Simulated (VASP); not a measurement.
# Cd2SeS (P3m1) in VASP: further runs

The runs below take Cd2SeS through single point, with PBEsol.

Everything below comes from runs of VASP 6.6.1. Logs are shortened: lines on timing, memory, paths and dates and some standing lists are left out, and cuts for length are marked.

### Step 1. The cell of the first run

It takes space group P3m1 (No. 156, trigonal). Conventional cell: a = 4.333 Å, b = 4.333 Å, c = 7.066 Å, α = 90.00°, β = 90.00°, γ = 120.00°. Cd (site symmetry 3m) has 1 S at 2.60 Å and 3 Se at 2.68 Å within 3.4 Å. Within 3.5 Å of Cd (site symmetry 3m) lie 3 S at 2.63 Å and 1 Se at 2.71 Å. Se (site symmetry 3m) has 4 Cd at 2.68 to 2.71 Å within 3.5 Å. Within 3.4 Å of S (site symmetry 3m) lie 4 Cd at 2.60 to 2.63 Å.

### Step 2. Single point, PBEsol

Contents of INCAR:

```
ALGO = Normal
EDIFF = 1E-6
ENCUT = 500
GGA = PS
GGA_COMPAT = False
ISIF = 2
ISMEAR = 1
LASPH = True
LCHARG = False
LREAL = False
LWAVE = False
NBANDS = 26
NELM = 120
PREC = Accurate
SIGMA = 0.02
```

Contents of KPOINTS:

```
k-points
0
Gamma
  6 6 4
```

Contents of POSCAR:

```
Cd2SeS
1.0
    4.3331713959      0.0000000000      0.0000000000
   -2.1665856979      3.7526367007      0.0000000000
    0.0000000000      0.0000000000      7.0657919323
Cd Se S
2 1 1
Direct
    0.0000000000      0.0000000000      0.4902270000
    0.3333333333      0.6666666667      0.0096440000
    0.3333333333      0.6666666667      0.6257460000
    0.0000000000      0.0000000000      0.1223820000
```

Potentials or basis: VASP PAW PBE potentials, release 64 (Cd, Se, S).

Command:

```
$ cat potpaw_PBE.64/Cd/POTCAR potpaw_PBE.64/Se/POTCAR potpaw_PBE.64/S/POTCAR > POTCAR
$ mpirun -np 1 vasp_std > vasp.out
```

OUTCAR:

```text
EDIFF = 1E-6
   ENCUT = 500
   GGA = PS
   ISIF = 2
   ISMEAR = 1
   LASPH = True
   LREAL = False
   NELM = 120
   PREC = Accurate

 ion  position               nearest neighbor table
   1  0.000  0.000  0.490-   4 2.60   3 2.68   3 2.68   3 2.68
   2  0.333  0.667  0.010-   4 2.63   4 2.63   4 2.63   3 2.71
   3  0.333  0.667  0.626-   1 2.68   1 2.68   1 2.68   2 2.71
   4  0.000  0.000  0.122-   1 2.60   2 2.63   2 2.63   2 2.63

  LATTYP: Found a hexagonal cell.
 ALAT       =     4.3331713959
 C/A-ratio  =     1.6306283059

  Lattice vectors:

 A1 = (   4.3331713959,   0.0000000000,   0.0000000000)
 A2 = (  -2.1665856979,   3.7526367007,   0.0000000000)
 A3 = (   0.0000000000,   0.0000000000,   7.0657919323)

Analysis of symmetry for initial positions (statically):
=====================================================================
 Subroutine PRICEL returns:
 Original cell was already a primitive cell.

 Routine SETGRP: Setting up the symmetry group for a
 hexagonal supercell.

 Subroutine GETGRP returns: Found  6 space group operations
 (whereof  6 operations were pure point group operations)
 out of a pool of 24 trial point group operations.

The static configuration has the point symmetry C_3v.

Analysis of symmetry for dynamics (positions and initial velocities):
=====================================================================
 Subroutine PRICEL returns:
 Original cell was already a primitive cell.

 Routine SETGRP: Setting up the symmetry group for a
 hexagonal supercell.

 Subroutine GETGRP returns: Found  6 space group operations
 (whereof  6 operations were pure point group operations)
 out of a pool of 24 trial point group operations.

The dynamic configuration has the point symmetry C_3v.

 Subroutine INISYM returns: Found  6 space group operations
 (whereof  6 operations are pure point group operations),
 and found     1 'primitive' translations

----------------------------------------------------------------------------------------

                                     Primitive cell

  volume of cell :     114.8956

  direct lattice vectors                    reciprocal lattice vectors
     4.333171396  0.000000000  0.000000000     0.230777855  0.133239650  0.000000000
    -2.166585698  3.752636701  0.000000000     0.000000000  0.266479300  0.000000000
     0.000000000  0.000000000  7.065791932     0.000000000  0.000000000  0.141526953

  length of vectors
     4.333171396  4.333171563  7.065791932     0.266479310  0.266479300  0.141526953

  position of ions in fractional coordinates (direct lattice)
     0.000000000  0.000000000  0.490227000
     0.333333333  0.666666667  0.009644000
     0.333333333  0.666666667  0.625746000
     0.000000000  0.000000000  0.122382000

  ion indices of the primitive-cell ions
   primitive index   ion index
                 1           1
                 2           2
                 3           3
                 4           4

----------------------------------------------------------------------------------------

 KPOINTS: k-points

Automatic generation of k-mesh.
 Grid dimensions read from file:
 generate k-points for:    6    6    4

 Generating k-lattice:

  Cartesian coordinates                     Fractional coordinates (reciprocal lattice)
     0.038462976  0.022206608  0.000000000     0.166666667 -0.000000000  0.000000000
     0.000000000  0.044413217  0.000000000     0.000000000  0.166666667  0.000000000
     0.000000000  0.000000000  0.035381738     0.000000000  0.000000000  0.250000000

  Length of vectors
     0.044413218  0.044413217  0.035381738

  Shift w.r.t. Gamma in fractional coordinates (k-lattice)
     0.000000000  0.000000000  0.000000000

 Subroutine IBZKPT returns following result:
 ===========================================

 Found     24 irreducible k-points:

 Following reciprocal coordinates:
            Coordinates               Weight
  0.000000  0.000000  0.000000      1.000000
  0.166667 -0.000000  0.000000      6.000000
  0.333333 -0.000000  0.000000      6.000000
  0.500000  0.000000  0.000000      3.000000
  0.166667  0.166667  0.000000      6.000000
  0.333333  0.166667  0.000000     12.000000
[... 16 lines left out ...]
  0.333333  0.166667  0.500000     12.000000
  0.333333  0.333333  0.500000      2.000000
   k-points           NKPTS =     24   k-points in BZ     NKDIM =     24   number of bands    NBANDS=     26
   number of dos      NEDOS =    301   number of ions     NIONS =      4
   total plane-waves  NPLWV =  55296
   dimension x,y,z NGX =    32 NGY =   32 NGZ =   54
   dimension x,y,z NGXF=    64 NGYF=   64 NGZF=  108
   ions per type =               2   1   1
   NGX,Y,Z   is equivalent  to a cutoff of  12.28, 12.28, 12.71 a.u.
   NGXF,Y,Z  is equivalent  to a cutoff of  24.55, 24.55, 25.41 a.u.
 SYSTEM =  unknown system
   PREC   = accura    normal or accurate (medium, high low for compatibility)
   ISTART =      0    job   : 0-new  1-cont  2-samecut
   ICHARG =      2    charge: 1-file 2-atom 10-const
   ISPIN  =      1    spin polarized calculation?
   LNONCOLLINEAR =      F non collinear calculations
   LSORBIT =      F    spin-orbit coupling
   LASPH  =      T    aspherical Exc in radial PAW
   ENCUT  =  500.0 eV  36.75 Ry    6.06 a.u.   7.90  7.90 12.88*2*pi/ulx,y,z
   NELM   =    120;   NELMIN=  2; NELMDL= -5     # of ELM steps
   EDIFF  = 0.1E-05   stopping-criterion for ELM
   LREAL  =      F    real-space projection
   EDIFFG = 0.1E-04   stopping-criterion for IOM
   NSW    =      0    number of steps for IOM
   IBRION =     -1    ionic relax: 0-MD 1-quasi-New 2-CG
   NFREE  =      0    steps in history (QN), initial steepest desc. (CG)
   ISIF   =      2    stress and relaxation
   ISYM   =      2    0-nonsym 1-usesym 2-fastsym
   POTIM  = 0.5000    time-step for ionic-motion
   TEBEG  =    0.0;   TEEND  =   0.0 temperature during run
   PSTRESS=    0.0 pullay stress
   NELECT =      36.0000    total number of electrons
   NUPDOWN=      -1.0000    fix difference up-down
   EMIN   =  10.00;   EMAX   =-10.00  energy-range for DOS
   EFERMI =   0.00;   METHOD = LEGACY
   ISMEAR =     1;   SIGMA  =   0.02  broadening in eV -4-tet -1-fermi 0-gaus
   EFERMI_NEDOS =   21; number of points for ismear=-14 and -15
   IALGO  =     38    algorithm
   IMIX   =      4    mixing-type and parameters
     AMIX     =   0.40;   BMIX     =  1.00
     AMIX_MAG =   1.60;   BMIX_MAG =  1.00
  volume/ion in A,a.u.               =      28.72       193.84
  Fermi-wavevector in a.u.,A,eV,Ry     =   1.111923  2.101229 16.821863  1.236372
  Thomas-Fermi vector in A             =   2.248491
   LORBIT       =      0    0 simple, 1 ext, 2 COOP (PROOUT), +10 PAW based schemes
   GGA     = PS    functional components
   LHFCALC =     F    Hartree Fock is set to
   AEXX    =    0.0000 exact exchange contribution
   IVDW    =     0    specifies the selected vdW correction
   LEPSILON=     F    determine dielectric tensor
   LRPA    =     F    only Hartree local field effects (RPA)
 non-spin polarized calculation
 Methfessel and Paxton  Order N= 1 SIGMA  =   0.02
  energy-cutoff  :      500.00
  volume of cell :      114.90
 maximum number of plane-waves:      2952
   NGX = 15   NGY = 15   NGZ = 25

 number of electron      36.0000010 magnetization

 Free energy of the ion-electron system (eV)
  ---------------------------------------------------
  ext. energy  EPLUGINS =         0.00000000
  ---------------------------------------------------
  free energy    TOTEN  =       -12.85164287 eV

  energy without entropy =      -12.85165898  energy(sigma->0) =      -12.85164824

 E-fermi :   0.4743     XC(G=0):  -8.8498

 val. band max:        0.4574392941   @ k =   0.0000   0.0000   0.0000
 cond. band min:       0.9642526100   @ k =   0.0000   0.0000   0.0000
 fundamental gap:      0.5068133159
 Fermi energy:         0.4742768649

 k-point     1 :       0.0000    0.0000    0.0000
  band No.  band energies     occupation
      1     -11.7038      2.00000
      2     -11.3327      2.00000
      3      -7.2185      2.00000
      4      -7.2185      2.00000
      5      -7.2015      2.00000
      6      -7.1046      2.00000
[... 18 lines left out ...]
     25       7.4917      0.00000
     26       7.6382      0.00000

 k-point     2 :       0.1667   -0.0000    0.0000
  band No.  band energies     occupation
      1     -11.6294      2.00000
      2     -11.2988      2.00000
      3      -7.1880      2.00000
      4      -7.1876      2.00000
      5      -7.1530      2.00000
      6      -7.0716      2.00000
[... 18 lines left out ...]
     25       7.4239      0.00000
     26       8.0234      0.00000

 k-point     3 :       0.3333   -0.0000    0.0000
  band No.  band energies     occupation
      1     -11.4701      2.00000
      2     -11.2393      2.00000
      3      -7.1451      2.00000
      4      -7.1393      2.00000
      5      -7.0396      2.00000
      6      -7.0075      2.00000
[... 18 lines left out ...]
     25       8.2432      0.00000
     26       8.5834      0.00000

 k-point     4 :       0.5000    0.0000    0.0000
  band No.  band energies     occupation
      1     -11.3806      2.00000
      2     -11.2185      2.00000
      3      -7.1312      2.00000
      4      -7.1234      2.00000
      5      -7.0017      2.00000
      6      -6.9769      2.00000
[... 18 lines left out ...]
     25       8.1944      0.00000
     26       9.8383      0.00000

 k-point     5 :       0.1667    0.1667    0.0000
  band No.  band energies     occupation
      1     -11.5119      2.00000
      2     -11.2528      2.00000
      3      -7.1617      2.00000
      4      -7.1376      2.00000
      5      -7.0721      2.00000
      6      -7.0291      2.00000
[... 18 lines left out ...]
     25       7.9947      0.00000
     26       8.4715      0.00000

 k-point     6 :       0.3333    0.1667    0.0000
  band No.  band energies     occupation
      1     -11.3818      2.00000
      2     -11.2188      2.00000
      3      -7.1415      2.00000
      4      -7.1036      2.00000
      5      -7.0088      2.00000
      6      -6.9876      2.00000
[... 427 lines left out ...]
 k-point    21 :       0.5000    0.0000    0.5000
  band No.  band energies     occupation
      1     -11.3528      2.00000
      2     -11.2333      2.00000
      3      -7.1278      2.00000
      4      -7.0864      2.00000
      5      -7.0781      2.00000
      6      -7.0049      2.00000
[... 18 lines left out ...]
     25       8.1777      0.00000
     26       8.4009      0.00000

 k-point    22 :       0.1667    0.1667    0.5000
  band No.  band energies     occupation
      1     -11.4419      2.00000
      2     -11.3129      2.00000
      3      -7.1437      2.00000
      4      -7.1239      2.00000
      5      -7.0744      2.00000
      6      -7.0500      2.00000
[... 18 lines left out ...]
     25       7.8169      0.00000
     26       7.9872      0.00000

 k-point    23 :       0.3333    0.1667    0.5000
  band No.  band energies     occupation
      1     -11.3536      2.00000
      2     -11.2340      2.00000
      3      -7.1122      2.00000
      4      -7.0940      2.00000
      5      -7.0625      2.00000
      6      -7.0139      2.00000
[... 18 lines left out ...]
     25       8.2022      0.00000
     26       8.4731      0.00000

 k-point    24 :       0.3333    0.3333    0.5000
  band No.  band energies     occupation
      1     -11.3248      2.00000
      2     -11.2085      2.00000
      3      -7.0911      2.00000
      4      -7.0894      2.00000
      5      -7.0493      2.00000
      6      -7.0125      2.00000
[... 18 lines left out ...]
     25       8.9831      0.00000
     26       9.1978      0.00000

------------------------ aborting loop because EDIFF is reached ----------------------------------------

  FORCE on cell =-STRESS in cart. coord.  units (eV):
  Direction    XX          YY          ZZ          XY          YZ          ZX
  --------------------------------------------------------------------------------------
  -------------------------------------------------------------------------------------
  Total       -2.6239462     -2.6239464     -2.6433163     -0.0000000      0.0000000     -0.0000000
  in kB      -36.5899883    -36.5899921    -36.8600971     -0.0000000      0.0000000     -0.0000000
  external PRESSURE =     -36.6800258 kB  Pullay stress =       0.0000000 kB

 VOLUME and BASIS-vectors are now :
 -----------------------------------------------------------------------------
  energy-cutoff  :      500.00
  volume of cell :      114.90
      direct lattice vectors                 reciprocal lattice vectors
     4.333171396  0.000000000  0.000000000     0.230777855  0.133239650  0.000000000
    -2.166585698  3.752636701  0.000000000     0.000000000  0.266479300  0.000000000
     0.000000000  0.000000000  7.065791932     0.000000000  0.000000000  0.141526953

 POSITION                                       TOTAL-FORCE (eV/Angst)
 -----------------------------------------------------------------------------------
      0.00000      0.00000      3.46384         0.000000      0.000000     -0.022072
     -0.00000      2.50176      0.06814         0.000000      0.000000      0.019776
     -0.00000      2.50176      4.42139        -0.000000     -0.000000     -0.014899
      0.00000      0.00000      0.86473         0.000000     -0.000000      0.017195
 -----------------------------------------------------------------------------------
    total drift:                                0.000000      0.000001      0.000677

  FREE ENERGIE OF THE ION-ELECTRON SYSTEM (eV)
  ---------------------------------------------------
  free  energy   TOTEN  =       -12.8516428731 eV

  energy  without entropy=      -12.8516589784  energy(sigma->0) =      -12.85164824
```

Run time: 62 s. Hardware: 1 thread of Intel Xeon (Emerald Rapids), shared host; peak memory 0.26 GiB.

What came out:

```yaml
Free_energy: -12.8516 eV
Pressure: -3.7 GPa
Largest_force: 0.022 eV/Å
Band_gap_on_the_k_mesh: 0.51 eV
```

Forces on the atoms (eV/Å):
```
Cd   0.000  0.000 -0.022
Cd   0.000  0.000  0.020
Se   0.000  0.000 -0.015
S    0.000  0.000  0.017
```

Caveat: the cell stands under tension; semilocal functionals underestimate gaps, and a narrow one can read as zero; the PAW data sets were made with another functional, which shifts forces and pressure a little.

### Step 3. Single point, PBEsol

This run uses another cell than the first one, of 25.92 Å³/atom.

Contents of INCAR:

```
PREC = Accurate
ENCUT = 500
EDIFF = 1E-6
ISMEAR = 1
SIGMA = 0.02
LREAL = F
LASPH = T
NELM = 120
ALGO = Normal
ISIF = 2
LWAVE = F
LCHARG = F
GGA = PS
NBANDS = 26
GGA_COMPAT = F
```

Contents of KPOINTS:

```
regular mesh
0
Gamma
  6 6 4
```

Contents of POSCAR:

```
Cd2SeS
1.0
    4.1874068267      0.0000000000      0.0000000000
   -2.0937034133      3.6264008744      0.0000000000
    0.0000000000      0.0000000000      6.8281040998
Cd Se S
2 1 1
Direct
    0.0000000000      0.0000000000      0.4902270000
    0.3333333333      0.6666666667      0.0096440000
    0.3333333333      0.6666666667      0.6257460000
    0.0000000000      0.0000000000      0.1223820000
```

Potentials or basis: VASP PAW PBE potentials, release 64 (Cd, Se, S).

Command:

```
$ cat potpaw_PBE.64/Cd/POTCAR potpaw_PBE.64/Se/POTCAR potpaw_PBE.64/S/POTCAR > POTCAR
$ mpirun -np 1 vasp_std > vasp.out
```

Run time: 57 s. Hardware: 1 thread of Intel Xeon 8481C, shared host; peak memory 0.25 GiB.

The run converged. Its results:

| Property | Result |
| --- | --- |
| Free energy | -12.9461 eV |
| Pressure | 1.4 GPa |
| Largest force | 0.071 eV/Å |
| Band gap on the k mesh | 0.73 eV |

Forces in eV/Å, atoms in the order of the input:
```
Cd   0.000  0.000 -0.071
Cd   0.000  0.000  0.049
Se   0.000  0.000  0.071
S    0.000  0.000 -0.050
```

Levels at points of the mesh, in eV from the valence-band top:
| k point | band 14 | band 15 | band 16 | band 17 | band 18 | band 19 | band 20 | band 21 | band 22 | band 23 |
| --- | --- | --- | --- | --- | --- | --- | --- | --- | --- | --- |
| (0.00, 0.00, 0.00) | -0.99 | -0.99 | -0.18 | 0.00 | 0.00 | 0.73 | 2.34 | 5.97 | 5.97 | 6.28 |
| (0.50, 0.00, 0.00) | -3.83 | -2.90 | -2.12 | -1.51 | -0.84 | 3.23 | 3.44 | 4.70 | 6.14 | 6.56 |
| (0.00, 0.00, 0.50) | -2.69 | -0.80 | -0.80 | -0.22 | -0.22 | 2.30 | 2.60 | 5.57 | 6.10 | 6.28 |
| (0.50, 0.00, 0.50) | -4.38 | -1.77 | -1.65 | -1.40 | -1.27 | 2.96 | 3.00 | 4.79 | 5.02 | 7.35 |

Caveat: semilocal functionals underestimate gaps, and a narrow one can read as zero; the PAW data sets were made with another functional, which shifts forces and pressure a little.
